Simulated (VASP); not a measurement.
# Energy against moment in Dysprosium, part 2 of 3

Aim: the energy of Dysprosium as a function of its total moment. The start is a cell from a database of measured crystal structures.

VASP 6.6.1, plane waves and PAW; the level of theory is named at each step.

Still holding for the runs below: The k-mesh is coarse for a metal. Without U or exact exchange the f electrons of Dy come out too delocalised, which can shrink the cell and pin f bands at the Fermi level.

So far: Starting point; Free moment.

## (3) Fixed spin moment, fixed moment 0

This step: PBE, spin-polarised, total moment fixed; plane waves and PAW (Dy) (VASP 6.6.1).

NUPDOWN fixes the difference of up and down electrons.

The input, INCAR:

```
SYSTEM = Dy
PREC = Accurate
ENCUT = 410
EDIFF = 1E-06
NELM = 150
ISMEAR = 1
SIGMA = 0.05
LREAL = .FALSE.
ALGO = Normal
GGA = PE
NBANDS = 31
ISPIN = 2
MAGMOM = 0 0
LASPH = .TRUE.
LMAXMIX = 6
AMIX = 0.2
BMIX = 1E-04
AMIX_MAG = 0.8
BMIX_MAG = 1E-04
LORBIT = 11
LWAVE = .FALSE.
LCHARG = .FALSE.
NUPDOWN = 0
```

The input, POSCAR:

```
Dy
1.0
    3.5903000000      0.0000000000      0.0000000000
   -1.7951500000      3.1092910072      0.0000000000
    0.0000000000      0.0000000000      5.6475000000
Dy
2
Direct
    0.6666666667      0.3333333333      0.7500000000
    0.3333333333      0.6666666667      0.2500000000
```

The input, KPOINTS:

```
Automatic mesh
0
Gamma
8 8 5
0 0 0
```

PAW data sets: Dy (PBE family, release 64).

On the command line:

```
$ mpirun -np 1 vasp_std
```

What it wrote:

```text
[... set-up lines as in an earlier step ...]
 entering main loop
       N       E                     dE             d eps       ncg     rms          rms(c)
DAV:   1     0.238972660950E+03    0.23897E+03   -0.11691E+04  5297   0.524E+03
DAV:   2     0.368445874976E+02   -0.20213E+03   -0.18914E+03  5103   0.427E+02
DAV:   3    -0.766049822921E+00   -0.37611E+02   -0.36224E+02  6030   0.136E+02
DAV:   4    -0.713040354626E+01   -0.63644E+01   -0.61461E+01  7221   0.480E+01
DAV:   5    -0.788907096044E+01   -0.75867E+00   -0.71721E+00  7120   0.164E+01    0.998E+00
DAV:   6    -0.805425622922E+01   -0.16519E+00   -0.11060E+00  7104   0.146E+01    0.728E+00
DAV:   7    -0.837526777752E+01   -0.32101E+00   -0.33151E+00  6176   0.272E+01    0.131E+01
DAV:   8    -0.805596864269E+01    0.31930E+00   -0.20588E+00  6840   0.129E+01    0.814E+00
DAV:   9    -0.807707954381E+01   -0.21111E-01   -0.97219E-01  6336   0.142E+01    0.684E+00
DAV:  10    -0.851249226713E+01   -0.43541E+00   -0.46801E+00  6224   0.188E+01    0.390E+00
DAV:  11    -0.924174977744E+01   -0.72926E+00   -0.11475E+00  6712   0.171E+01    0.439E+00
DAV:  12    -0.933590126726E+01   -0.94151E-01   -0.11311E-01  6992   0.599E+00    0.387E+00
DAV:  13    -0.956059284970E+01   -0.22469E+00   -0.12808E-01  6528   0.611E+00    0.343E+00
DAV:  14    -0.967678556619E+01   -0.11619E+00   -0.16458E-01  6992   0.640E+00    0.292E+00
DAV:  15    -0.961409752603E+01    0.62688E-01   -0.15333E-01  6088   0.827E+00    0.268E+00
DAV:  16    -0.962870834090E+01   -0.14611E-01   -0.97927E-03  7112   0.144E+00    0.261E+00
DAV:  17    -0.971790893303E+01   -0.89201E-01   -0.63895E-03  6848   0.178E+00    0.250E+00
DAV:  18    -0.993937386145E+01   -0.22146E+00   -0.68120E-02  6053   0.719E+00    0.199E+00
DAV:  19    -0.100439264935E+02   -0.10455E+00   -0.28431E-02  6666   0.436E+00    0.164E+00
DAV:  20    -0.100455347231E+02   -0.16082E-02   -0.13422E-02  7082   0.121E+00    0.158E+00
DAV:  21    -0.100503629875E+02   -0.48283E-02   -0.33241E-03  7113   0.593E-01    0.152E+00
DAV:  22    -0.100557704966E+02   -0.54075E-02   -0.51049E-04  7080   0.320E-01    0.150E+00
DAV:  23    -0.100561927396E+02   -0.42224E-03   -0.82028E-04  6817   0.380E-01    0.152E+00
DAV:  24    -0.100563878944E+02   -0.19515E-03   -0.17956E-04  6720   0.200E-01    0.152E+00
DAV:  25    -0.100482611717E+02    0.81267E-02   -0.58169E-03  5783   0.103E+00    0.153E+00
DAV:  26    -0.100678457182E+02   -0.19585E-01   -0.58960E-02  5666   0.397E+00    0.148E+00
DAV:  27    -0.100215426621E+02    0.46303E-01   -0.17623E-01  5896   0.738E+00    0.161E+00
DAV:  28    -0.999954097496E+01    0.22002E-01   -0.17059E-02  6755   0.187E+00    0.165E+00
DAV:  29    -0.100151774923E+02   -0.15637E-01   -0.86145E-03  6647   0.116E+00    0.169E+00
DAV:  30    -0.997874928662E+01    0.36428E-01   -0.11717E-02  6135   0.168E+00    0.174E+00
[...]
DAV:  68    -0.102738968121E+02   -0.35678E-04   -0.54707E-05  5554   0.976E-02    0.209E-01
DAV:  69    -0.102739945435E+02   -0.97731E-04   -0.24215E-04  6410   0.221E-01    0.189E-01
DAV:  70    -0.102740144886E+02   -0.19945E-04   -0.16987E-04  5997   0.272E-01    0.192E-01
DAV:  71    -0.102740137987E+02    0.68986E-06   -0.22514E-04  6427   0.219E-01    0.216E-01
DAV:  72    -0.102740659029E+02   -0.52104E-04   -0.24531E-04  6746   0.212E-01    0.192E-01
DAV:  73    -0.102741165043E+02   -0.50601E-04   -0.22784E-04  6132   0.178E-01    0.125E-01
DAV:  74    -0.102741273924E+02   -0.10888E-04   -0.62434E-05  6384   0.120E-01    0.923E-02
DAV:  75    -0.102741367963E+02   -0.94039E-05   -0.23573E-05  5727   0.902E-02    0.725E-02
DAV:  76    -0.102741214908E+02    0.15306E-04   -0.19853E-04  6454   0.238E-01    0.711E-02
DAV:  77    -0.102741364344E+02   -0.14944E-04   -0.12078E-04  5845   0.157E-01    0.522E-02
DAV:  78    -0.102741353507E+02    0.10837E-05   -0.83297E-06  4983   0.796E-02    0.443E-02
DAV:  79    -0.102741348576E+02    0.49307E-06   -0.70756E-06  4189   0.724E-02
   1 F= -.10274135E+02 E0= -.10273084E+02  d E =-.315248E-02  mag=    -0.0000
```

Run time: 3.5 min. Hardware: 1 MPI rank of Intel Xeon 6975P-C (Granite Rapids), shared host; peak memory 0.23 GiB.

OUTCAR, selected parts (step 3):

```text
 Found     30 irreducible k-points:

   NELECT =      40.0000    total number of electrons

 E-fermi :   2.4294

 spin component 1
 k-point     1 :       0.0000    0.0000    0.0000
  band No.  band energies     occupation
    ...
     16       1.7961      1.00000
     17       2.4636      1.00000
     18       2.5464      1.00000
     19       2.8305      0.54750
     20       2.8305      0.54737
     21       2.8780     -0.01022
     22       2.8780     -0.01025
     23       3.1442     -0.00000
     24       3.1925     -0.00000
     25       4.2632      0.00000
    ...

 k-point     2 :       0.1250    0.0000    0.0000
  band No.  band energies     occupation
    ...
     15       1.7777      1.00000
     16       1.8031      1.00000
     17       2.4476      1.00000
     18       2.5659      1.00000
     19       2.7891      1.00880
     20       2.8456      0.29954
     21       2.8617      0.09486
     22       2.8857     -0.02935
     23       3.1546     -0.00000
     24       3.1774     -0.00000
    ...

 k-point     3 :       0.2500    0.0000    0.0000
  band No.  band energies     occupation
    ...
     16       1.8490      1.00000
     17       2.4198      1.00000
     18       2.5723      1.00000
     19       2.6593      1.00000
     20       2.8284      0.58269
     21       2.8870     -0.03114
     22       2.9071     -0.02878
     23       3.0109     -0.00000
     24       3.2240     -0.00000
     25       3.5091     -0.00000
    ...

 k-point     4 :       0.3750    0.0000    0.0000
  band No.  band energies     occupation
    ...
     16       1.8243      1.00000
     17       2.1081      1.00000
     18       2.5063      1.00000
     19       2.7315      1.00710
     20       2.8064      0.89104
     21       2.8785     -0.01182
     22       2.9172     -0.01956
     23       2.9547     -0.00159
     24       3.2273     -0.00000
     25       3.3035     -0.00000
    ...

  Total        0.3458592      0.3458592      1.1201888      0.0000000      0.0000000     -0.0000000
  in kB        8.7894467      8.7894467     28.4677712      0.0000000      0.0000000     -0.0000000
  external PRESSURE =      15.3488882 kB  Pullay stress =       0.0000000 kB

 POSITION                                       TOTAL-FORCE (eV/Angst)
 -----------------------------------------------------------------------------------
      1.79515      1.03643      4.23562         0.000000      0.000000      0.000000
     -0.00000      2.07286      1.41187        -0.000000     -0.000000      0.000000
 -----------------------------------------------------------------------------------
    total drift:                               -0.000000      0.000000     -0.000000

  FREE ENERGIE OF THE ION-ELECTRON SYSTEM (eV)
  ---------------------------------------------------
  free  energy   TOTEN  =       -10.2741348576 eV

  energy  without entropy=      -10.2709823800  energy(sigma->0) =      -10.27308403

 total charge
# of ion       s       p       d       f       tot
--------------------------------------------------
    1        2.160   5.804   0.447   9.450  17.861
    2        2.160   5.804   0.447   9.450  17.861
--------------------------------------------------
tot          4.319  11.607   0.895  18.901  35.722

 magnetization (x)
# of ion       s       p       d       f       tot
--------------------------------------------------
    1        0.003   0.046   0.170  -0.611  -0.391
    2        0.003   0.046   0.170  -0.611  -0.391
--------------------------------------------------
tot          0.007   0.093   0.340  -1.222  -0.783

[... 9 parts as in an earlier step ...]

[... 9 further parts left out ...]
```

This step gave:

| Quantity | Value |
| --- | --- |
| electronic cycles | 79 |
| free energy (TOTEN) | -10.27 eV |
| energy at zero smearing | -10.27 eV |

Spin moment in the PAW sphere by atom:

| atom | spin moment in the PAW sphere (μB) |
| --- | --- |
| Dy1 | -0.391 |
| Dy2 | -0.391 |

Energy at zero smearing: -10.27308 eV.

The run ends at a pressure of 1.53 GPa.

## (4) Fixed spin moment, fixed moment 2.05

Changes to INCAR since step 3:

```diff
@@ -12,3 +12,3 @@
 ISPIN = 2
-MAGMOM = 0 0
+MAGMOM = 1.02 1.02
 LASPH = .TRUE.
@@ -22,2 +22,2 @@
 LCHARG = .FALSE.
-NUPDOWN = 0
+NUPDOWN = 2.05
```

POSCAR is that of step 3.

KPOINTS is that of step 3.

On the command line:

```
$ mpirun -np 1 vasp_std
```

What it wrote:

```text
[... set-up lines as in an earlier step ...]
 entering main loop
       N       E                     dE             d eps       ncg     rms          rms(c)
DAV:   1     0.239607462648E+03    0.23961E+03   -0.11511E+04  5289   0.515E+03
DAV:   2     0.366931439085E+02   -0.20291E+03   -0.18957E+03  5108   0.432E+02
DAV:   3    -0.102228812867E+01   -0.37715E+02   -0.36270E+02  6045   0.137E+02
DAV:   4    -0.740719560025E+01   -0.63849E+01   -0.61673E+01  7264   0.474E+01
DAV:   5    -0.816134368566E+01   -0.75415E+00   -0.70059E+00  7096   0.163E+01    0.116E+01
DAV:   6    -0.864143173537E+01   -0.48009E+00   -0.14432E+00  6936   0.163E+01    0.869E+00
DAV:   7    -0.957285238351E+01   -0.93142E+00   -0.40269E+00  5889   0.334E+01    0.142E+01
DAV:   8    -0.105000923518E+02   -0.92724E+00   -0.12539E+00  6688   0.211E+01    0.112E+01
DAV:   9    -0.114002642044E+02   -0.90017E+00   -0.54319E+00  6195   0.445E+01    0.922E+00
DAV:  10    -0.112338322743E+02    0.16643E+00   -0.33224E-01  6600   0.105E+01    0.835E+00
DAV:  11    -0.110947268469E+02    0.13911E+00   -0.12230E-01  6536   0.727E+00    0.690E+00
DAV:  12    -0.108954266034E+02    0.19930E+00   -0.53669E-01  5742   0.146E+01    0.321E+00
DAV:  13    -0.109007478093E+02   -0.53212E-02   -0.71265E-01  6753   0.661E+00    0.371E+00
DAV:  14    -0.108841284828E+02    0.16619E-01   -0.65556E-02  6337   0.506E+00    0.360E+00
DAV:  15    -0.109245827911E+02   -0.40454E-01   -0.10985E-02  6840   0.151E+00    0.352E+00
DAV:  16    -0.110010929784E+02   -0.76510E-01   -0.20954E-02  5411   0.310E+00    0.328E+00
DAV:  17    -0.110411875333E+02   -0.40095E-01   -0.15964E-01  4875   0.108E+01    0.199E+00
DAV:  18    -0.111160195761E+02   -0.74832E-01   -0.10885E-01  6235   0.801E+00    0.176E+00
DAV:  19    -0.111215456053E+02   -0.55260E-02   -0.24479E-02  6697   0.167E+00    0.175E+00
DAV:  20    -0.111332300159E+02   -0.11684E-01   -0.14416E-02  5962   0.308E+00    0.164E+00
DAV:  21    -0.111304565131E+02    0.27735E-02   -0.62586E-03  6694   0.102E+00    0.137E+00
DAV:  22    -0.111274654673E+02    0.29910E-02   -0.41041E-03  6206   0.135E+00    0.120E+00
DAV:  23    -0.111193910379E+02    0.80744E-02   -0.24150E-02  5763   0.183E+00    0.500E-01
DAV:  24    -0.111259793765E+02   -0.65883E-02   -0.20853E-02  5848   0.168E+00    0.606E-01
DAV:  25    -0.111258408507E+02    0.13853E-03   -0.50850E-03  5935   0.106E+00    0.236E-01
DAV:  26    -0.111259597072E+02   -0.11886E-03   -0.26832E-04  6824   0.195E-01    0.186E-01
DAV:  27    -0.111262203841E+02   -0.26068E-03   -0.36605E-04  6657   0.214E-01    0.149E-01
DAV:  28    -0.111269610703E+02   -0.74069E-03   -0.14549E-03  6227   0.507E-01    0.186E-01
DAV:  29    -0.111267489542E+02    0.21212E-03   -0.13592E-03  5682   0.546E-01    0.754E-02
DAV:  30    -0.111268405835E+02   -0.91629E-04   -0.95073E-05  6182   0.144E-01    0.644E-02
DAV:  31    -0.111268249888E+02    0.15595E-04   -0.29134E-05  5002   0.535E-02    0.446E-02
DAV:  32    -0.111268341404E+02   -0.91516E-05   -0.31157E-06  4005   0.496E-02    0.470E-02
DAV:  33    -0.111268370012E+02   -0.28608E-05   -0.76721E-05  4280   0.797E-02    0.308E-02
DAV:  34    -0.111268413950E+02   -0.43938E-05   -0.77521E-06  3888   0.531E-02    0.183E-02
DAV:  35    -0.111268443253E+02   -0.29303E-05   -0.83373E-06  4307   0.884E-02    0.267E-02
DAV:  36    -0.111268392760E+02    0.50493E-05   -0.24481E-05  3283   0.642E-02    0.154E-02
DAV:  37    -0.111268444710E+02   -0.51951E-05   -0.11223E-05  3508   0.344E-02    0.126E-02
DAV:  38    -0.111268434851E+02    0.98593E-06   -0.10319E-06  3478   0.153E-02
   1 F= -.11126843E+02 E0= -.11126103E+02  d E =-.222182E-02  mag=     2.0500
```

Run time: 95 s. Hardware: 1 MPI rank; peak memory 0.22 GiB.

OUTCAR, selected parts (step 4):

```text
 Found     30 irreducible k-points:

   NELECT =      40.0000    total number of electrons

 E-fermi :   3.2948

 spin component 1
 k-point     1 :       0.0000    0.0000    0.0000
  band No.  band energies     occupation
    ...
     16       0.7247      1.00000
     17       0.7247      1.00000
     18       1.7408      1.00227
     19       1.7580      0.87489
     20       1.7580      0.87486
     21       1.8241      0.00679
     22       1.8315     -0.02060
     23       1.8385     -0.03271
     24       1.8385     -0.03271
     25       5.3084      0.00000
    ...

 k-point     2 :       0.1250    0.0000    0.0000
  band No.  band energies     occupation
    ...
     15       0.7019      1.00000
     16       0.7260      1.00000
     17       0.7302      1.00000
     18       1.6996      1.01960
     19       1.7503      0.94620
     20       1.7956      0.30083
     21       1.8059      0.15914
     22       1.8233      0.01078
     23       1.8489     -0.03447
     24       2.1583     -0.00000
    ...

 k-point     3 :       0.2500    0.0000    0.0000
  band No.  band energies     occupation
    ...
     17       0.7471      1.00000
     18       1.6924      1.01368
     19       1.7277      1.03331
     20       1.7464      0.97347
     21       1.7663      0.77210
     22       1.7920      0.35786
     23       1.8579     -0.02809
     24       2.8671      0.00000
     25       3.8523      0.00000
     26       4.2471      0.00000
    ...

 k-point     4 :       0.3750    0.0000    0.0000
  band No.  band energies     occupation
    ...
     17       1.3305      1.00000
     18       1.6872      1.01010
     19       1.6959      1.01636
     20       1.7128      1.03129
     21       1.7432      0.99126
     22       1.7986      0.25528
     23       1.8646     -0.02201
     24       2.7425     -0.00000
     25       3.1105      0.00000
     26       4.1500      0.00000
    ...

  Total        1.4090521      1.4090521      1.6573305      0.0000000      0.0000000     -0.0000000
  in kB       35.8087599     35.8087599     42.1183509      0.0000000      0.0000000     -0.0000000
  external PRESSURE =      37.9119569 kB  Pullay stress =       0.0000000 kB

  FREE ENERGIE OF THE ION-ELECTRON SYSTEM (eV)
  ---------------------------------------------------
  free  energy   TOTEN  =       -11.1268434851 eV

  energy  without entropy=      -11.1246216613  energy(sigma->0) =      -11.12610288

 total charge
# of ion       s       p       d       f       tot
--------------------------------------------------
    1        2.127   5.822   0.489   9.419  17.859
    2        2.127   5.822   0.489   9.419  17.859
--------------------------------------------------
tot          4.255  11.645   0.979  18.838  35.717

 magnetization (x)
# of ion       s       p       d       f       tot
--------------------------------------------------
    1       -0.035  -0.142  -0.421   2.681   2.082
    2       -0.035  -0.142  -0.421   2.681   2.082
--------------------------------------------------
tot         -0.071  -0.285  -0.843   5.363   4.165

[... 10 parts as in an earlier step ...]

[... 9 further parts left out ...]
```

Numbers from this step:

| Property | Result |
| --- | --- |
| electronic cycles | 38 |
| free energy (TOTEN) | -11.13 eV |
| energy at zero smearing | -11.13 eV |
| moment of the cell, from the last line of the log | 2.05 μB |

Spin moment in the PAW sphere by atom:

| atom | spin moment in the PAW sphere (μB) |
| --- | --- |
| Dy1 | 2.08 |
| Dy2 | 2.08 |

Energy at zero smearing: -11.12610 eV.

The run ends at a pressure of 3.79 GPa.

## (5) Fixed spin moment, fixed moment 4.1

Changes to INCAR since step 4:

```diff
@@ -12,3 +12,3 @@
 ISPIN = 2
-MAGMOM = 1.02 1.02
+MAGMOM = 2.05 2.05
 LASPH = .TRUE.
@@ -22,2 +22,2 @@
 LCHARG = .FALSE.
-NUPDOWN = 2.05
+NUPDOWN = 4.1
```

POSCAR is that of step 4.

KPOINTS is that of step 4.

On the command line:

```
$ mpirun -np 1 vasp_std
```

What it wrote:

```text
[... set-up lines as in an earlier step ...]
 entering main loop
       N       E                     dE             d eps       ncg     rms          rms(c)
DAV:   1     0.239622014627E+03    0.23962E+03   -0.11512E+04  5297   0.517E+03
DAV:   2     0.359182863779E+02   -0.20370E+03   -0.19032E+03  5114   0.444E+02
DAV:   3    -0.156165121532E+01   -0.37480E+02   -0.36076E+02  5986   0.137E+02
DAV:   4    -0.821462593242E+01   -0.66530E+01   -0.64292E+01  7263   0.479E+01
[...]
DAV:  26    -0.128282175975E+02   -0.13268E-05   -0.39421E-06  4269   0.844E-02    0.371E-02
DAV:  27    -0.128282195354E+02   -0.19380E-05   -0.14298E-05  4800   0.100E-01    0.193E-02
DAV:  28    -0.128282189620E+02    0.57347E-06   -0.42979E-06  3724   0.579E-02
   1 F= -.12828219E+02 E0= -.12827340E+02  d E =-.263665E-02  mag=     4.1000
```

It took 76 s on 1 MPI rank; peak memory 0.22 GiB.

From OUTCAR (step 5):

```text
  Total        2.1721075      2.1721075      1.9086013      0.0000000      0.0000000      0.0000000
  in kB       55.2005689     55.2005689     48.5039892      0.0000000      0.0000000      0.0000000
  external PRESSURE =      52.9683757 kB  Pullay stress =       0.0000000 kB

 POSITION                                       TOTAL-FORCE (eV/Angst)
 -----------------------------------------------------------------------------------
      1.79515      1.03643      4.23562        -0.000000     -0.000000      0.000000
     -0.00000      2.07286      1.41187         0.000000      0.000000      0.000000
 -----------------------------------------------------------------------------------
    total drift:                               -0.000000      0.000000     -0.000000

  FREE ENERGIE OF THE ION-ELECTRON SYSTEM (eV)
  ---------------------------------------------------
  free  energy   TOTEN  =       -12.8282189620 eV

  energy  without entropy=      -12.8255823123  energy(sigma->0) =      -12.82734008

 magnetization (x)
# of ion       s       p       d       f       tot
--------------------------------------------------
    1       -0.033  -0.149  -0.403   3.626   3.041
    2       -0.033  -0.149  -0.403   3.626   3.041
--------------------------------------------------
tot         -0.066  -0.298  -0.806   7.251   6.081

[... 2 parts as in an earlier step ...]

[... 1 further part left out ...]
[key lines of the parts left out:]
E-fermi :   3.4054
```

Energy at zero smearing: -12.82734 eV.

The run ends at a pressure of 5.30 GPa.

## (6) Fixed spin moment, fixed moment 6.15

Changes to INCAR since step 5:

```diff
@@ -12,3 +12,3 @@
 ISPIN = 2
-MAGMOM = 2.05 2.05
+MAGMOM = 3.08 3.08
 LASPH = .TRUE.
@@ -22,2 +22,2 @@
 LCHARG = .FALSE.
-NUPDOWN = 4.1
+NUPDOWN = 6.15
```

POSCAR is that of step 5.

KPOINTS is that of step 5.

On the command line:

```
$ mpirun -np 1 vasp_std
```

What it wrote:

```text
[... set-up lines as in an earlier step ...]
 entering main loop
       N       E                     dE             d eps       ncg     rms          rms(c)
DAV:   1     0.241588354336E+03    0.24159E+03   -0.11480E+04  5306   0.518E+03
DAV:   2     0.349522241543E+02   -0.20664E+03   -0.19304E+03  5057   0.463E+02
DAV:   3    -0.286266916590E+01   -0.37815E+02   -0.36293E+02  6007   0.137E+02
DAV:   4    -0.954584971057E+01   -0.66832E+01   -0.64682E+01  7284   0.481E+01
[...]
DAV:  33    -0.145804008434E+02   -0.23360E-04   -0.82843E-05  6841   0.309E-01    0.130E-01
DAV:  34    -0.145804039740E+02   -0.31306E-05   -0.30008E-05  6811   0.105E-01    0.202E-01
DAV:  35    -0.145804044509E+02   -0.47690E-06   -0.68662E-06  5674   0.178E-02
   1 F= -.14580404E+02 E0= -.14580329E+02  d E =-.225721E-03  mag=     6.1500
```

Elapsed: 97 s, on 1 MPI rank; peak memory 0.22 GiB.

OUTCAR, selected parts (step 6):

```text
  Total        1.8765435      1.8765435      1.4533422      0.0000000     -0.0000000      0.0000000
  in kB       47.6892907     47.6892907     36.9343200      0.0000000     -0.0000000      0.0000000
  external PRESSURE =      44.1043004 kB  Pullay stress =       0.0000000 kB

  FREE ENERGIE OF THE ION-ELECTRON SYSTEM (eV)
  ---------------------------------------------------
  free  energy   TOTEN  =       -14.5804044509 eV

  energy  without entropy=      -14.5801787295  energy(sigma->0) =      -14.58032921

 magnetization (x)
# of ion       s       p       d       f       tot
--------------------------------------------------
    1       -0.017  -0.146  -0.360   4.426   3.903
    2       -0.017  -0.146  -0.360   4.426   3.903
--------------------------------------------------
tot         -0.035  -0.292  -0.719   8.852   7.806

[... 3 parts as in an earlier step ...]

[... 1 further part left out ...]
[key lines of the parts left out:]
E-fermi :   3.2783
```

Energy at zero smearing: -14.58033 eV.

The run ends at a pressure of 4.41 GPa.

(Continued in part 3 of 3.)

[Lines on the potential files, build, host, timing and source positions are cut from VASP's logs without a mark.]

[Logs are printed without paths, hosts, clocks, repeated set-up lines and the standing remarks that a program may print on its own settings, such as how far it seeks lower states.]

[Hosts, paths, dates, database ids (printed as entryN), source tags and the programs' standing remarks are cut or masked in the printed files.]

[In band tables of VASP the shares of atoms and orbitals are scaled to a sum of 1 inside the atoms' spheres.]

[Runs that stopped without an error message from VASP are left out.]
